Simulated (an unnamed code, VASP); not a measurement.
# SrC2: VASP beside the unnamed code, part 2 of 2

Wanted: the spread between two codes on one cell, functional and k mesh. The structure shown is frame 60 of the unnamed code's trajectory.

VASP 6.6.1 and the unnamed code.

So far: The starting structure; the unnamed code: dynamics, r2SCAN.

## 3. VASP: single point, r2SCAN

Level of this step: r2SCAN; plane waves and PAW (Sr_sv, C) (VASP).

The same cell, functional, mesh and smearing now go to VASP, with its own data sets.

Lines of VASP's logs that name or quote its potential files are left out.

Contents of INCAR:

```
SYSTEM = SrC2
PREC = Accurate
ENCUT = 580
EDIFF = 1E-06
NELM = 120
ISMEAR = -1
SIGMA = 0.05
LREAL = .FALSE.
ALGO = Normal
METAGGA = R2SCAN
LASPH = .TRUE.
NBANDS = 96
LORBIT = 11
LWAVE = .FALSE.
LCHARG = .FALSE.
ISIF = 2
GGA_COMPAT = .FALSE.
EFERMI = MIDGAP
LMIXTAU = .TRUE.
KPAR = 4
```

Contents of POSCAR:

```
SrC2
1.0
   -7.0455000000      0.0000000000      0.0000000000
   -2.2746643701     -4.4681000000      7.3391832627
   -2.2746643701      4.4681000000      7.3391832627
Sr C
8 16
Direct
    0.0111073217      0.4712745999      0.2841433808
    0.9934789183      0.9789431963      0.7767700130
    0.5019353991      0.2263715996      0.5280092084
    0.4919997307      0.7188163323      0.0240769577
    0.9929091525      0.5281159141      0.7349678199
    0.0013116379      0.0352808453      0.2006950035
    0.5071478494      0.2821470065      0.9724160246
    0.5117153113      0.7853224447      0.4567270686
    0.2339431755      0.5628078404      0.9554760886
    0.2155054434      0.1223279894      0.4542218593
    0.7242352519      0.3524805941      0.1984818026
    0.7235319456      0.8351943733      0.6961896510
    0.7733885682      0.7897346607      0.1467049613
    0.7554393216      0.2839644358      0.6729816914
    0.2571459166      0.5552254032      0.4287815008
    0.2924391063      0.0417060354      0.8942690935
    0.7666357360      0.4123063464      0.0287797914
    0.7936958839      0.9240136078      0.5299040310
    0.2760810146      0.1470669202      0.2916572382
    0.2705920341      0.6900947036      0.7996533527
    0.2164578674      0.2045354083      0.8607017877
    0.2107892271      0.7227707388      0.3247541322
    0.7305788394      0.9591355284      0.0659901199
    0.7290988488      0.4546316157      0.5770977646
```

Contents of KPOINTS:

```
Automatic mesh
0
Gamma
2 2 2
0 0 0
```

The projector-augmented-wave data sets are Sr_sv and C (PBE family, release 64).

Run with:

```sh
$ mpirun -np 4 vasp_std
```

Numbers of over 12 decimals in the logs are rounded to 6 here.

Log:

```text
[banner, memory and clock lines left out]
running    4 mpi-ranks, on    1 nodes
 distrk:  each k-point on    1 cores,    4 groups
 distr:  one band on    1 cores,    1 groups

 POSCAR found type information on POSCAR SrC
 POSCAR found :  2 types and      24 ions
|                                                                             |
|               ----> ADVICE to this user running VASP <----                  |
|                                                                             |
|     You have a (more or less) 'large supercell' and for larger cells it     |
|     might be more efficient to use real-space projection operators.         |
|     Therefore, try LREAL= Auto in the INCAR file.                           |
|     Mind: For very accurate calculation, you might also keep the            |
|     reciprocal projection scheme (i.e. LREAL=.FALSE.).                      |
|                                                                             |

|                                                                             |
|               ----> ADVICE to this user running VASP <----                  |
|                                                                             |
|     You enforced a specific xc type in the INCAR file but a different       |
|     [... a line on the potential file left out ...]
|     I HOPE YOU KNOW WHAT YOU ARE DOING!                                     |
|                                                                             |

 LDA part: xc-table for (None), standard interpolation
 POSCAR, INCAR and KPOINTS ok, starting setup
 FFT: planning ... GRIDC
 FFT: planning ... GRID_SOFT
 FFT: planning ... GRID
 WAVECAR not read
 entering main loop
       N       E                     dE             d eps       ncg     rms          rms(c)
DAV:   1     0.756348142420E+03    0.75635E+03   -0.74369E+04  1536   0.152E+03
DAV:   2    -0.238822772391E+03   -0.99517E+03   -0.94487E+03  1872   0.336E+02
DAV:   3    -0.332036236088E+03   -0.93213E+02   -0.92224E+02  1984   0.840E+01
DAV:   4    -0.338023615947E+03   -0.59874E+01   -0.59680E+01  2472   0.206E+01
DAV:   5    -0.338437597458E+03   -0.41398E+00   -0.41382E+00  2288   0.360E+00    0.386E+01
DAV:   6    -0.297272833765E+03    0.41165E+02   -0.44657E+01  1856   0.183E+01    0.309E+01
DAV:   7    -0.271569949766E+03    0.25703E+02   -0.10437E+01  2016   0.110E+01    0.101E+01
DAV:   8    -0.293089231491E+03   -0.21519E+02   -0.13583E+01  1928   0.969E+00    0.107E+01
DAV:   9    -0.288110372428E+03    0.49789E+01   -0.26392E+00  1664   0.698E+00    0.568E+00
DAV:  10    -0.281443307179E+03    0.66671E+01   -0.47998E+00  1784   0.791E+00    0.409E+00
DAV:  11    -0.281573745364E+03   -0.13044E+00   -0.51176E-01  1808   0.240E+00    0.117E+00
DAV:  12    -0.281380842452E+03    0.19290E+00   -0.24977E-01  1640   0.222E+00    0.636E-01
DAV:  13    -0.281564172798E+03   -0.18333E+00   -0.14710E-01  1664   0.149E+00    0.333E-01
DAV:  14    -0.281599128556E+03   -0.34956E-01   -0.11032E-02  1712   0.511E-01    0.131E-01
DAV:  15    -0.281611359545E+03   -0.12231E-01   -0.11091E-02  1776   0.515E-01    0.192E-01
DAV:  16    -0.281610672817E+03    0.68673E-03   -0.15051E-03  1728   0.216E-01    0.230E-01
DAV:  17    -0.281612954645E+03   -0.22818E-02   -0.75880E-04  1704   0.153E-01    0.680E-02
DAV:  18    -0.281613052738E+03   -0.98092E-04   -0.19742E-04  1976   0.513E-02    0.216E-02
DAV:  19    -0.281613045087E+03    0.76504E-05   -0.10761E-04  1664   0.416E-02    0.346E-02
DAV:  20    -0.281613055711E+03   -0.10624E-04   -0.12275E-05  1664   0.109E-02    0.167E-02
DAV:  21    -0.281613083667E+03   -0.27956E-04   -0.22707E-05  1664   0.227E-02    0.860E-03
DAV:  22    -0.281613082984E+03    0.68387E-06   -0.15095E-06  1088   0.618E-03
   1 F= -.28161308E+03 E0= -.28161308E+03  d E =-.188434E-10
```

From OUTCAR (step 3):

```text
ion  position               nearest neighbor table
   1  0.011  0.471  0.284-  13 2.74   9 2.76  24 2.81  15 2.82  10 2.86  11 2.91  19 2.99  22 3.13
                            14 3.26  17 3.47   4 4.05   3 4.09   3 4.20   5 4.25   6 4.31   4 4.33
   2  0.993  0.979  0.777-  14 2.65  23 2.71  10 2.72  20 2.75  16 2.85  12 2.93  13 3.05  18 3.17
                            21 3.28   9 3.38   6 4.05   3 4.11   4 4.16   5 4.20   3 4.21   4 4.22
   3  0.502  0.226  0.528-  14 2.72  10 2.76  11 2.76  15 2.82  18 2.93  16 2.99  21 3.07  24 3.12
                            12 3.17  19 3.35   1 4.09   2 4.11   1 4.20   2 4.21   7 4.23   8 4.25
   4  0.492  0.719  0.024-  16 2.65  12 2.77  13 2.82   9 2.88  17 2.90  22 2.90  20 2.96  11 3.04
                            23 3.24  15 3.29   1 4.05   7 4.10   2 4.16   8 4.21   2 4.22   5 4.31
   5  0.993  0.528  0.735-  17 2.54  21 2.72  15 2.81  12 2.81  24 2.95  20 3.01   9 3.06  18 3.18
                            22 3.30  14 3.37   7 4.06   8 4.19   7 4.20   2 4.20   1 4.25   6 4.29
   6  0.001  0.035  0.201-  22 2.61  18 2.71  19 2.82  21 2.83  23 2.86  16 2.95  11 2.98  17 3.11
                            13 3.29  10 3.47   7 4.04   2 4.05   8 4.11   7 4.19   8 4.26   5 4.29
   7  0.507  0.282  0.972-  17 2.66   9 2.70  23 2.72  19 2.72  14 2.78  21 2.85  11 3.17  24 3.20
                            20 3.32  16 3.32   6 4.04   5 4.06   4 4.10   6 4.19   5 4.20   3 4.23
   8  0.512  0.785  0.457-  24 2.75  13 2.89  20 2.90  18 2.93  22 2.95  19 3.02  12 3.14  23 3.16
                            15 3.17  10 3.18   6 4.11   5 4.19   4 4.21   3 4.25   6 4.26   5 4.33
   9  0.234  0.563  0.955-  20 1.30   7 2.70   1 2.76   4 2.88   5 3.06   2 3.38
  10  0.216  0.122  0.454-  19 1.32   2 2.72   3 2.76   1 2.86   8 3.18   6 3.47
  11  0.724  0.352  0.198-  17 1.31   3 2.76   1 2.91   6 2.98   4 3.04   7 3.17
  12  0.724  0.835  0.696-  18 1.31   4 2.77   5 2.81   2 2.93   8 3.14   3 3.17
  13  0.773  0.790  0.147-  23 1.30   1 2.74   4 2.82   8 2.89   2 3.05   6 3.29
  14  0.755  0.284  0.673-  24 1.31   2 2.65   3 2.72   7 2.78   1 3.26   5 3.37
  15  0.257  0.555  0.429-  22 1.31   5 2.81   3 2.82   1 2.82   8 3.17   4 3.29
  16  0.292  0.042  0.894-  21 1.31   4 2.65   2 2.85   6 2.95   3 2.99   7 3.32
  17  0.767  0.412  0.029-  11 1.31   5 2.54   7 2.66   4 2.90   6 3.11   1 3.47
  18  0.794  0.924  0.530-  12 1.31   6 2.71   3 2.93   8 2.93   2 3.17   5 3.18
  19  0.276  0.147  0.292-  10 1.32   7 2.72   6 2.82   1 2.99   8 3.02   3 3.35
  20  0.271  0.690  0.800-   9 1.30   2 2.75   8 2.90   4 2.96   5 3.01   7 3.32
  21  0.216  0.205  0.861-  16 1.31   5 2.72   6 2.83   7 2.85   3 3.07   2 3.28
  22  0.211  0.723  0.325-  15 1.31   6 2.61   4 2.90   8 2.95   1 3.13   5 3.30
  23  0.731  0.959  0.066-  13 1.30   2 2.71   7 2.72   6 2.86   8 3.16   4 3.24
  24  0.729  0.455  0.577-  14 1.31   8 2.75   1 2.81   5 2.95   3 3.12   7 3.20

  LATTYP: Found a base centered monoclinic cell.
 ALAT       =    15.3672000000
 B/A-ratio  =     0.5815112708
 C/A-ratio  =     0.4584764954
 COS(beta)  =    -0.2960414871

 Subroutine GETGRP returns: Found  1 space group operations
 (whereof  1 operations were pure point group operations)

The static configuration has the point symmetry C_1 .

 Found      8 irreducible k-points:

   k-points           NKPTS =      8   k-points in BZ     NKDIM =      8   number of bands    NBANDS=     96

   dimension x,y,z NGX =    56 NGY =   70 NGZ =   70
   dimension x,y,z NGXF=   112 NGYF=  140 NGZF=  140

   ENCUT  =  580.0 eV  42.63 Ry    6.53 a.u.  13.84 17.45 17.45*2*pi/ulx,y,z

   NELECT =     144.0000    total number of electrons

 k-points in reciprocal lattice and weights: Automatic mesh
   0.00000000  0.00000000  0.00000000       0.125
   0.50000000  0.00000000  0.00000000       0.125
   0.00000000  0.50000000 -0.00000000       0.125
   0.00000000 -0.00000000  0.50000000       0.125
   0.50000000  0.50000000 -0.00000000       0.125
   0.50000000 -0.00000000  0.50000000       0.125
   0.00000000  0.50000000  0.50000000       0.125
   0.50000000  0.50000000  0.50000000       0.125

 average (electrostatic) potential at core
       1 -43.1416       2 -42.8704       3 -43.0881       4 -43.0068       5 -42.9606
       6 -42.8886       7 -42.7953       8 -43.5214       9 -53.6858      10 -53.6717
      11 -53.8107      12 -53.6880      13 -53.7466      14 -53.7234      15 -53.8743
      16 -53.6350      17 -53.6944      18 -53.6903      19 -53.6679      20 -53.7461
      21 -53.6369      22 -53.8538      23 -53.7389      24 -53.7867

 E-fermi :   1.4586

 k-point     1 :       0.0000    0.0000    0.0000
  band No.  band energies     occupation
    ...
     68      -0.1396      2.00000
     69      -0.0350      2.00000
     70       0.0220      2.00000
     71       0.0698      2.00000
     72       0.0971      2.00000
     73       2.7265      0.00000
     74       3.8056      0.00000
     75       4.0274      0.00000
     76       4.2711      0.00000
     77       4.3326      0.00000
    ...

 k-point     2 :       0.5000    0.0000    0.0000
  band No.  band energies     occupation
    ...
     68      -0.2164      2.00000
     69      -0.1050      2.00000
     70      -0.0462      2.00000
     71       0.0907      2.00000
     72       0.1907      2.00000
     73       3.0141      0.00000
     74       3.1615      0.00000
     75       3.8700      0.00000
     76       3.9738      0.00000
     77       4.5114      0.00000
    ...

 k-point     3 :       0.0000    0.5000   -0.0000
  band No.  band energies     occupation
    ...
     68      -0.1635      2.00000
     69      -0.1275      2.00000
     70      -0.0219      2.00000
     71       0.0363      2.00000
     72       0.1206      2.00000
     73       3.8137      0.00000
     74       3.9063      0.00000
     75       3.9352      0.00000
     76       4.2350      0.00000
     77       4.4203      0.00000
    ...

  Total        1.2921948    -17.5507452    -12.2983057     -0.3462860      0.0379002     -0.2255708
  in kB        4.4804965    -60.8546419    -42.6425762     -1.2006960      0.1314135     -0.7821336
  external PRESSURE =     -33.0055738 kB  Pullay stress =       0.0000000 kB

  energy-cutoff  :      580.00
  volume of cell :      462.07
      direct lattice vectors                 reciprocal lattice vectors
    -7.045500000  0.000000000  0.000000000    -0.141934568  0.000000000 -0.043990386
    -2.274664370 -4.468100000  7.339183263     0.000000000 -0.111904389  0.068127472
    -2.274664370  4.468100000  7.339183263     0.000000000  0.111904389  0.068127472

 POSITION                                       TOTAL-FORCE (eV/Angst)
 -----------------------------------------------------------------------------------
     -1.79658     -0.83612      5.54415         0.403801      0.075763     -0.144884
    -10.99321     -0.90333     12.88550        -0.176925     -0.076990     -0.385618
     -5.25235      1.34775      5.53654         0.112500      0.246686      0.041565
     -5.15622     -3.10416      5.45223        -0.301253     -0.011639     -0.123561
     -9.86863      0.92424      9.27000        -0.393529     -0.599907     -0.350323
     -0.54601      0.73909      1.73187        -0.044209     -0.350444      0.476460
     -6.42682      3.08419      9.20747         0.512456      0.087365     -0.410793
     -6.43054     -1.46820      9.11563         0.251846      0.021972      0.315357
     -5.10183      1.75448     11.14296        -0.341303     -3.143464      0.041072
     -2.82980      1.48294      4.23140        -0.323431     -2.795961     -3.304524
     -6.35585     -0.68808      4.04361        -0.081899     -2.899882     -1.993102
     -8.58103     -0.62109     11.23911        -0.991754     -3.447843     -1.395744
     -7.57900     -2.87312      6.87270         0.142429     -2.697644      1.451982
     -7.49918      1.73817      7.02320        -0.150826     -4.135682      1.553367
     -4.05001     -0.56496      7.22181         0.307578     -3.678128      1.018672
     -4.18941      3.80934      6.86929         0.881595     -2.997746      2.996585
     -6.40465     -1.71364      3.23721         0.139251      3.518946      2.546832
     -8.89916     -1.76092     10.67057         1.217258      3.508767      1.448005
     -2.94308      0.64604      3.21988         0.141989      2.957340      3.069182
     -5.29513      0.48952     10.93353         0.474854      2.888431     -0.179086
     -3.94811      2.93182      7.81797        -0.741474      2.667129     -3.047772
     -3.86788     -1.77838      7.68798        -0.794356      4.004051     -1.523976
     -7.47911     -3.99066      7.52359        -0.215259      3.213056     -0.928368
     -7.48370      0.54719      7.57205        -0.029340      3.645823     -1.171324
 -----------------------------------------------------------------------------------
    total drift:                               -0.000116      0.000183     -0.000489

  FREE ENERGIE OF THE ION-ELECTRON SYSTEM (eV)
  ---------------------------------------------------
  free  energy   TOTEN  =      -281.6130829835 eV

  energy  without entropy=     -281.6130829835  energy(sigma->0) =     -281.61308298

 total charge
# of ion       s       p       d       tot
------------------------------------------
    1        2.006   5.881   0.165   8.051
    2        2.008   5.886   0.180   8.074
    3        2.005   5.881   0.163   8.049
    4        2.007   5.884   0.171   8.062
    5        2.008   5.885   0.179   8.072
    6        2.008   5.887   0.178   8.073
    7        2.009   5.888   0.188   8.085
    8        2.002   5.872   0.143   8.017
    9        0.938   1.540   0.000   2.477
   10        0.935   1.508   0.000   2.443
   11        0.934   1.514   0.000   2.448
   12        0.933   1.512   0.000   2.445
   13        0.936   1.534   0.000   2.470
   14        0.940   1.522   0.000   2.462
   15        0.933   1.513   0.000   2.446
   16        0.934   1.515   0.000   2.449
   17        0.941   1.544   0.000   2.485
   18        0.933   1.509   0.000   2.442
   19        0.932   1.508   0.000   2.440
   20        0.937   1.522   0.000   2.459
   21        0.932   1.516   0.000   2.449
   22        0.937   1.513   0.000   2.450
   23        0.939   1.536   0.000   2.476
   24        0.932   1.516   0.000   2.449
--------------------------------------------------
tot         31.020  71.389   1.366 103.775

[... 3 further parts left out ...]
```

The run ends at a pressure of -3.30 GPa, with forces up to 4.4 eV/Å.

## 4. Side by side

Known differences besides the potentials themselves: VASP keeps PBE cores, the unnamed code makes them for the functional; the cutoff is 500 eV in the unnamed code and 580 eV in VASP. Total energies have different zeros and are not compared.

Forces on 10 of the 24 atoms, those with the largest forces and the largest differences (eV/Å; atoms numbered as in POSCAR):

```
atom         unnamed x, y, z            VASP x, y, z
  C9   -0.369, -3.276, 0.016   -0.341, -3.143, 0.041
 C10  -0.338, -2.878, -3.397  -0.323, -2.796, -3.305
 C13    0.157, -2.815, 1.521    0.142, -2.698, 1.452
 C14   -0.143, -4.249, 1.604   -0.151, -4.136, 1.553
 C16    0.908, -3.079, 3.087    0.882, -2.998, 2.997
 C17     0.147, 3.612, 2.618     0.139, 3.519, 2.547
 C19     0.155, 3.036, 3.166     0.142, 2.957, 3.069
 C20    0.499, 3.025, -0.150    0.475, 2.888, -0.179
 C21   -0.766, 2.756, -3.136   -0.741, 2.667, -3.048
 C22   -0.812, 4.117, -1.566   -0.794, 4.004, -1.524
```

The forces differ by 61 meV/Å r.m.s., which is 3.3 % of the r.m.s. force of 1.841 eV/Å (both taken over all components).

## 5. Results

| Property | Result |
| --- | --- |
| r.m.s. force difference (single point, r2SCAN) | 3.3 % of the r.m.s. force |

What this shows: The r.m.s. force difference is 3.3 % of the r.m.s. force (single point, r2SCAN), beyond the 3 % picked in this series as the mark of a large difference. What causes the difference of the single point, r2SCAN pair stays open here. How closely two codes agree says nothing of how well the functional describes the real material.

[Lines on the potential files, build, host, timing and source positions are cut from VASP's logs without a mark.]

[Logs are printed without paths, hosts, clocks, repeated set-up lines and the standing remarks that a program may print on its own settings, such as how far it seeks lower states.]

[Hosts, paths, dates, database ids (printed as entryN), source tags and the programs' standing remarks are cut or masked in the printed files.]

[VASP runs that did not converge can be left out without a line of their own.]
